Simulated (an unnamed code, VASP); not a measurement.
**Al31O48 (V_Al): VASP beside the unnamed code**

Aim: how closely do two programs agree when they are given the same cell, functional and k mesh? Of the first pair: The structure shown is the start of the unnamed-code relaxation below; VASP solves that cell, so the two are compared at the walk's first step.

Method: plane waves, with VASP 6.6.1 beside it; PBEsol, in the unnamed code.

### 1. Starting point

The cell holds 79 atoms: 31 Al and 48 O. Cell: a = 10.280 Å, b = 10.280 Å, c = 10.280 Å, α = 55.3°, β = 55.3°, γ = 55.3°. It derives from Al2O3 (Al2O3 (R-3c)). Nearest the centre at fractional (0.426, 0.426, 0.426): O43 at 1.82 Å, O45 at 1.85 Å, O60 at 1.90 Å, O58 at 1.93 Å, O44 at 1.93 Å, O41 at 2.02 Å, Al1 at 2.66 Å, Al14 at 2.78 Å.

As a file:

```cif
data_structure
_symmetry_space_group_name_H-M 'P 1'
_symmetry_Int_Tables_number 1
_cell_length_a 10.2795
_cell_length_b 10.2795
_cell_length_c 10.2795
_cell_angle_alpha 55.343
_cell_angle_beta 55.343
_cell_angle_gamma 55.343
_cell_volume 684.98
loop_
_atom_site_label
_atom_site_type_symbol
_atom_site_fract_x
_atom_site_fract_y
_atom_site_fract_z
_atom_site_occupancy
Al1 Al 0.32737 0.32608 0.31778 1
Al2 Al 0.07963 0.07236 0.07379 1
Al3 Al 0.17557 0.17574 0.17164 1
Al4 Al 0.32909 0.31865 0.82443 1
Al5 Al 0.42943 0.42819 0.91986 1
Al6 Al 0.07206 0.06987 0.57489 1
Al7 Al 0.17857 0.16971 0.67843 1
Al8 Al 0.32552 0.82746 0.31776 1
Al9 Al 0.42186 0.92311 0.42991 1
Al10 Al 0.07715 0.57782 0.06912 1
Al11 Al 0.17954 0.67862 0.17005 1
Al12 Al 0.32703 0.81905 0.82212 1
Al13 Al 0.42064 0.93053 0.92509 1
Al14 Al 0.07512 0.57183 0.56994 1
Al15 Al 0.17862 0.68024 0.67080 1
Al16 Al 0.82405 0.32979 0.31996 1
Al17 Al 0.92994 0.42530 0.42045 1
Al18 Al 0.56904 0.07221 0.07678 1
Al19 Al 0.67956 0.17754 0.16984 1
Al20 Al 0.81902 0.32243 0.82626 1
Al21 Al 0.92382 0.42249 0.92650 1
Al22 Al 0.57770 0.07242 0.56879 1
Al23 Al 0.67047 0.17735 0.67620 1
Al24 Al 0.82401 0.82079 0.32985 1
Al25 Al 0.92209 0.92962 0.42288 1
Al26 Al 0.56929 0.57916 0.07525 1
Al27 Al 0.67870 0.67240 0.18043 1
Al28 Al 0.81995 0.82780 0.82727 1
Al29 Al 0.93141 0.92664 0.92112 1
Al30 Al 0.57944 0.57432 0.57214 1
Al31 Al 0.67962 0.67264 0.67956 1
O32 O 0.22675 0.02226 0.37591 1
O33 O 0.46804 0.12935 0.28066 1
O34 O 0.02964 0.37396 0.21702 1
O35 O 0.38112 0.22134 0.02526 1
O36 O 0.12082 0.28363 0.46996 1
O37 O 0.28196 0.47502 0.12200 1
O38 O 0.22731 0.02313 0.87341 1
O39 O 0.46723 0.13057 0.77764 1
O40 O 0.02524 0.37071 0.72686 1
O41 O 0.37548 0.21601 0.53135 1
O42 O 0.12709 0.27159 0.97441 1
O43 O 0.28334 0.47129 0.62002 1
O44 O 0.22718 0.52864 0.37366 1
O45 O 0.46698 0.62638 0.27717 1
O46 O 0.03008 0.87568 0.22488 1
O47 O 0.36902 0.72248 0.03037 1
O48 O 0.12190 0.77880 0.46910 1
O49 O 0.27583 0.96735 0.12974 1
O50 O 0.22644 0.52847 0.87526 1
O51 O 0.47106 0.62729 0.77267 1
O52 O 0.03132 0.86935 0.72144 1
O53 O 0.38033 0.71821 0.52498 1
O54 O 0.12143 0.78158 0.96850 1
O55 O 0.27840 0.97092 0.62060 1
O56 O 0.71706 0.02617 0.37833 1
O57 O 0.97529 0.12807 0.27202 1
O58 O 0.52720 0.37642 0.22642 1
O59 O 0.87545 0.21671 0.03301 1
O60 O 0.62963 0.27224 0.47227 1
O61 O 0.77935 0.47657 0.12397 1
O62 O 0.72567 0.02312 0.87847 1
O63 O 0.97089 0.12970 0.77269 1
O64 O 0.52890 0.37741 0.72439 1
O65 O 0.87724 0.22651 0.52270 1
O66 O 0.62705 0.28264 0.96718 1
O67 O 0.78212 0.47463 0.62258 1
O68 O 0.72690 0.52735 0.36958 1
O69 O 0.97826 0.62279 0.27460 1
O70 O 0.52492 0.87367 0.22075 1
O71 O 0.87642 0.71599 0.02933 1
O72 O 0.62594 0.77357 0.47751 1
O73 O 0.78006 0.96669 0.12427 1
O74 O 0.72785 0.52828 0.87161 1
O75 O 0.97098 0.62242 0.78414 1
O76 O 0.53403 0.87138 0.72130 1
O77 O 0.88003 0.72217 0.52250 1
O78 O 0.62663 0.77554 0.96804 1
O79 O 0.77305 0.97172 0.62541 1
```

### 2. The unnamed code: relaxation, PBEsol

The unnamed code runs on its default PAW (the set named soft_2) files.

The two programs are compared at the cell with which this relaxation starts, whose forces are those of its first step.

Contents of input.yaml:

```yaml
crystal:
  lattice:
    - [2.38693371, 1.37809682, 4.33826903]
    - [-2.38693371, 1.37809682, 4.33826903]
    - [0.0, -2.75619364, 4.33826903]
  atoms:
    - { symbol: Al, position: [0.64792089, 0.64792089, 0.64792089] }
    - { symbol: Al, position: [0.85207911, 0.85207911, 0.85207911] }
    - { symbol: Al, position: [0.14792089, 0.14792089, 0.14792089] }
    - { symbol: Al, position: [0.35207911, 0.35207911, 0.35207911] }
    - { symbol: O, position: [0.44414023, 0.05585977, 0.75] }
    - { symbol: O, position: [0.94414023, 0.25, 0.55585977] }
    - { symbol: O, position: [0.05585977, 0.75, 0.44414023] }
    - { symbol: O, position: [0.75, 0.44414023, 0.05585977] }
    - { symbol: O, position: [0.25, 0.55585977, 0.94414023] }
    - { symbol: O, position: [0.55585977, 0.94414023, 0.25] }
  supercell: [2, 2, 2]
  defects: [{ vacancy: 1 }]
basis:
  ecutwfc: 420
  xc_grid: 2
hamiltonian:
  xc: pbesol
kpoints:
  mp_grid: { grid: [1, 1, 1], shift: [0.25, 0.25, 0.25] }
magnetization:
  spin_polarized: true
  initial_magnetization: 1
  spin_locking: { lock_magnetization: hard }
scf:
  occupations: { method: fixed }
  max_iter: 60
output:
  forces: true
  charged_corrections: { epsilon: [3.3, 3.3, 3.26], static_epsilon: [9.72, 9.72, 11.81] }
relax:
  f_tol: 0.02
  max_steps: 80
  random_displacement: { amplitude: 0.05, seed: 9090 }
checkpoint:
  write: "../q0_M1.relax.run"
  compress: false
  write_wavefunctions: true
  write_every: 100000
```

Command:

```
dft run input.yaml --threads 8 --pin off --max-ram 22609MiB --backend cpu --events-out ev --progress --plain --runs-dir out
```

Numbers of over 12 decimals in the logs are rounded to 6 here.

The program printed:

```text
Engine: dft, aarch64-unknown-linux-gnu
Pseudopotentials: kind: paw
Pseudopotential: Al, paw, valence charge 3, recommended cutoff 420 eV (normal), Al.paw
Pseudopotential: O, paw, valence charge 6, recommended cutoff 420 eV (normal), O.paw
Functional definition: PBEsol
  exchange = pbesol_x
  correlation = pbesol_c
Crystal: 79 atoms, lattice volume = 684.980 Å³
Basis set: ecut = 420 eV, 13367 PW (Γ), exchange–correlation on 144×144×144 points (8 copies of the dense FFT grid, shifted against one another)
Bands: 270, of which v1, the nominal top of the filled ones, is band 191 counted from 1 (190 counted from 0)
Symmetry: 1 space group operations
k-points: 1
Non-local potential: Al, projectors of the file, l = 0: 2, l = 1: 2, l = 2: 1
Non-local potential: O, projectors of the file, l = 0: 2, l = 1: 2, l = 2: 1
PAW form: soft (Blöchl's): semilocal exchange-correlation on the pseudo side does not see the compensation charge
PAW frozen core: Al, regenerated for the run's functional, and the local potential with it (the file was generated under x = pbe(κ = 0.804, μ = 0.219515), c = pbe(β = 0.066725))
PAW frozen core: O, regenerated for the run's functional, and the local potential with it (the file was generated under x = pbe(κ = 0.804, μ = 0.219515), c = pbe(β = 0.066725))
PAW one-centre angular grid: Al, 110 points (default); XC on 64 Gauss nodes
PAW one-centre angular grid: O, 110 points (default); XC on 64 Gauss nodes
Initial density: superposition of atomic densities (chi_scale 0.1, normalization cell, long waves kept (reshape's long-wave potential 0.24 eV rms))
Starting moments: Σ|m| = 1 μB on 79 of 79 sites
Initial wavefunctions: pseudopotential atomic-orbital guess
Functional: x = pbesol(κ = 0.804, μ = 0.123457), c = pbesol(β = 0.046)
SCF iter   1: F=—  HF=-43316.563288 eV  |F-HF|=—  |Δ(HF+E_count)|=         —  Δρ=6.06e-2 (↑5.94e-2 ↓6.06e-2)  dr2=9.60e1  dr2_m=4.05e-1  M=1.000 μB ∫|m|=1.020 μB  β_m=0.30  ethr=3.10e-3  ⟨swp⟩=5.0  Hψ=1628  notcnv=0  defer=154
preconditioner: auto → Resta (q_TF=auto, 2.474 Å⁻¹)  ε∞=3.4  [insulator: Δε(μ)=0.138 eV  Ē_g=18.062 eV  n_scr=174 (ndim 8)  ℏωp=27.7 eV  f_vac=0.000  ε∞_Penn≈3.4]
spin=Collinear: Resta preconditioning applied to the charge; magnetization (m = ρ↑ − ρ↓) channel mixes plain (no charge-response kernel on spin).
SCF iter   2: F=—  HF=-43298.668070 eV  |F-HF|=—  |Δ(HF+E_count)|=    1.79e1  Δρ=4.19e-2 (↑3.50e-2 ↓4.19e-2)  dr2=4.41e1  dr2_m=3.84e-1  M=1.000 μB ∫|m|=1.037 μB  β_m=0.37  ethr=3.10e-3  ⟨swp⟩=3.0  Hψ=922  notcnv=0  defer=154
SCF iter   3: F=—  HF=-43294.982558 eV  |F-HF|=—  |Δ(HF+E_count)|=    3.69e0  Δρ=3.44e-2 (↑2.84e-2 ↓3.44e-2)  dr2=2.71e1  dr2_m=3.17e-1  M=1.000 μB ∫|m|=1.058 μB  β_m=0.36  ethr=3.10e-3  ⟨swp⟩=3.0  Hψ=889  notcnv=0  defer=155
SCF iter   4: F=—  HF=-43293.432315 eV  |F-HF|=—  |Δ(HF+E_count)|=    1.55e0  Δρ=3.37e-2 (↑2.39e-2 ↓3.37e-2)  dr2=2.51e1  dr2_m=2.69e-1  M=1.000 μB ∫|m|=1.136 μB  β_m=0.32  ethr=3.10e-3  ⟨swp⟩=2.5  Hψ=639  notcnv=0  defer=155
SCF iter   5: F=—  HF=-43291.601697 eV  |F-HF|=—  |Δ(HF+E_count)|=    1.83e0  Δρ=2.35e-2 (↑2.34e-2 ↓2.35e-2)  dr2=1.46e1  dr2_m=2.76e-1  M=1.000 μB ∫|m|=1.094 μB  β_m=0.38  ethr=3.10e-3  ⟨swp⟩=2.0  Hψ=569  notcnv=0  defer=154
SCF iter   6: F=—  HF=-43291.566840 eV  |F-HF|=—  |Δ(HF+E_count)|=   3.49e-2  Δρ=2.35e-2 (↑2.17e-2 ↓2.35e-2)  dr2=1.65e1  dr2_m=1.40e-1  M=1.000 μB ∫|m|=1.096 μB  β_m=0.22  ethr=3.10e-3  ⟨swp⟩=2.0  Hψ=407  notcnv=0  defer=155
SCF iter   7: F=—  HF=-43292.399004 eV  |F-HF|=—  |Δ(HF+E_count)|=   8.32e-1  Δρ=3.25e-2 (↑2.19e-2 ↓3.25e-2)  dr2=2.55e1  dr2_m=4.13e-1  M=1.000 μB ∫|m|=1.117 μB  β_m=0.26  ethr=3.10e-3  ⟨swp⟩=2.0  Hψ=572  notcnv=0  defer=154
SCF iter   8: F=—  HF=-43291.312562 eV  |F-HF|=—  |Δ(HF+E_count)|=    1.09e0  Δρ=2.59e-2 (↑2.10e-2 ↓2.59e-2)  dr2=1.70e1  dr2_m=4.28e-1  M=1.000 μB ∫|m|=1.136 μB  β_m=0.26  ethr=3.10e-3  ⟨swp⟩=2.0  Hψ=393  notcnv=0  defer=151
SCF iter   9: F=—  HF=-43290.680454 eV  |F-HF|=—  |Δ(HF+E_count)|=   6.32e-1  Δρ=1.61e-2 (↑1.21e-2 ↓1.61e-2)  dr2=6.56e0  dr2_m=9.34e-2  M=1.000 μB ∫|m|=1.287 μB  β_m=0.26  ethr=3.10e-3  ⟨swp⟩=2.0  Hψ=474  notcnv=0  defer=151
SCF iter  10: F=—  HF=-43290.917489 eV  |F-HF|=—  |Δ(HF+E_count)|=   2.37e-1  Δρ=1.71e-2 (↑1.36e-2 ↓1.71e-2)  dr2=7.22e0  dr2_m=2.23e-1  M=1.000 μB ∫|m|=1.409 μB  β_m=0.24  ethr=1.72e-3  ⟨swp⟩=2.0  Hψ=480  notcnv=0  defer=151
SCF iter  11: F=—  HF=-43290.742060 eV  |F-HF|=—  |Δ(HF+E_count)|=   1.75e-1  Δρ=1.22e-2 (↑1.18e-2 ↓1.22e-2)  dr2=2.98e0  dr2_m=3.37e-1  M=1.000 μB ∫|m|=1.915 μB  β_m=0.22  ethr=1.72e-3  ⟨swp⟩=2.0  Hψ=474  notcnv=0  defer=151
SCF iter  12: F=—  HF=-43290.669511 eV  |F-HF|=—  |Δ(HF+E_count)|=   7.25e-2  Δρ=1.24e-2 (↑1.05e-2 ↓1.24e-2)  dr2=1.80e0  dr2_m=4.89e-1  M=1.000 μB ∫|m|=2.453 μB  β_m=0.68  ethr=7.81e-4  ⟨swp⟩=1.5  Hψ=390  notcnv=0  defer=151
[...]
--- Relaxed structure (9 steps of the walk, 7 accepted, 0 SCFs on fresh bases) ---
  F+E_penalty+E_count = -43293.54794939 eV   max|allowed force component| = 1.133e-2 eV/Å
  atoms:
    - { symbol: Al, position: [0.330557, 0.330246, 0.327606] }
    - { symbol: Al, position: [0.074995, 0.073468, 0.073067] }
    - { symbol: Al, position: [0.176520, 0.176018, 0.175644] }
    - { symbol: O, position: [0.223367, 0.027395, 0.373573] }
    - { symbol: O, position: [0.473101, 0.125182, 0.277532] }
    - { symbol: O, position: [0.028408, 0.374213, 0.221694] }
    - { symbol: O, position: [0.375185, 0.221965, 0.027345] }
    - { symbol: O, position: [0.126755, 0.277306, 0.471080] }
    - { symbol: O, position: [0.278392, 0.471952, 0.124519] }
    - { symbol: Al, position: [0.325400, 0.320763, 0.825965] }
    - { symbol: Al, position: [0.424925, 0.427238, 0.926878] }
    - { symbol: Al, position: [0.076350, 0.074009, 0.571757] }
    - { symbol: Al, position: [0.172932, 0.174860, 0.677418] }
    - { symbol: O, position: [0.222230, 0.026600, 0.874797] }
    - { symbol: O, position: [0.472499, 0.124178, 0.777806] }
    - { symbol: O, position: [0.028628, 0.375239, 0.720470] }
    - { symbol: O, position: [0.371208, 0.209767, 0.531996] }
    - { symbol: O, position: [0.124593, 0.277490, 0.972903] }
    - { symbol: O, position: [0.259245, 0.473845, 0.644154] }
    - { symbol: Al, position: [0.322253, 0.826272, 0.323341] }
    - { symbol: Al, position: [0.428479, 0.927249, 0.423329] }
    - { symbol: Al, position: [0.075450, 0.572343, 0.074709] }
    - { symbol: Al, position: [0.176722, 0.678313, 0.170929] }
    - { symbol: O, position: [0.212222, 0.533117, 0.368260] }
    - { symbol: O, position: [0.475390, 0.644873, 0.256616] }
    - { symbol: O, position: [0.028017, 0.875694, 0.220206] }
    - { symbol: O, position: [0.377068, 0.721536, 0.025798] }
    - { symbol: O, position: [0.125997, 0.777869, 0.470924] }
    - { symbol: O, position: [0.278698, 0.973288, 0.122768] }
    - { symbol: Al, position: [0.326497, 0.823255, 0.821988] }
    - { symbol: Al, position: [0.427112, 0.924877, 0.924291] }
    - { symbol: Al, position: [0.085243, 0.570255, 0.564854] }
    - { symbol: Al, position: [0.178109, 0.676959, 0.675484] }
    - { symbol: O, position: [0.222679, 0.529416, 0.875856] }
    - { symbol: O, position: [0.473483, 0.624481, 0.776548] }
    - { symbol: O, position: [0.029040, 0.874976, 0.721379] }
    - { symbol: O, position: [0.377238, 0.720433, 0.524872] }
    - { symbol: O, position: [0.126050, 0.778481, 0.970575] }
    - { symbol: O, position: [0.278083, 0.967834, 0.624900] }
    - { symbol: Al, position: [0.825880, 0.324317, 0.321091] }
    - { symbol: Al, position: [0.928876, 0.423685, 0.426287] }
    - { symbol: Al, position: [0.573858, 0.075138, 0.073303] }
    - { symbol: Al, position: [0.679873, 0.171162, 0.175145] }
[...]
- { symbol: Al, position: [0.824042, 0.324999, 0.822556] }
    - { symbol: Al, position: [0.926290, 0.425476, 0.924678] }
    - { symbol: Al, position: [0.568142, 0.083379, 0.569651] }
    - { symbol: Al, position: [0.677561, 0.176020, 0.676189] }
[...]
- { symbol: Al, position: [0.824788, 0.822509, 0.324654] }
    - { symbol: Al, position: [0.926377, 0.924466, 0.425742] }
    - { symbol: Al, position: [0.571676, 0.565882, 0.082734] }
    - { symbol: Al, position: [0.678303, 0.676247, 0.175894] }
[...]
- { symbol: O, position: [0.625966, 0.777036, 0.471536] }
    - { symbol: O, position: [0.779655, 0.971133, 0.124234] }
    - { symbol: Al, position: [0.826367, 0.824686, 0.824234] }
    - { symbol: Al, position: [0.927611, 0.926069, 0.925709] }
    - { symbol: Al, position: [0.575049, 0.573282, 0.572982] }
    - { symbol: Al, position: [0.677908, 0.676390, 0.675372] }
    - { symbol: O, position: [0.722866, 0.527434, 0.874566] }
    - { symbol: O, position: [0.971973, 0.624697, 0.777086] }
    - { symbol: O, position: [0.529149, 0.875596, 0.720188] }
    - { symbol: O, position: [0.877492, 0.720456, 0.526795] }
    - { symbol: O, position: [0.626559, 0.778207, 0.969424] }
    - { symbol: O, position: [0.779864, 0.968832, 0.625603] }
```

Wall time 2.4 min (8 threads of Arm Neoverse V2, shared host); peak memory 2.3 GiB.

[end of part 1 of 3]

[Lines on the potential files, build, host, timing and source positions are cut from VASP's logs without a mark.]

[Logs are printed without paths, hosts, clocks, repeated set-up lines and the standing remarks that a program may print on its own settings, such as how far it seeks lower states.]

[Hosts, paths, dates, database ids (printed as entryN), source tags and the programs' standing remarks are cut or masked in the printed files.]

[VASP runs that did not converge can be left out without a line of their own.]
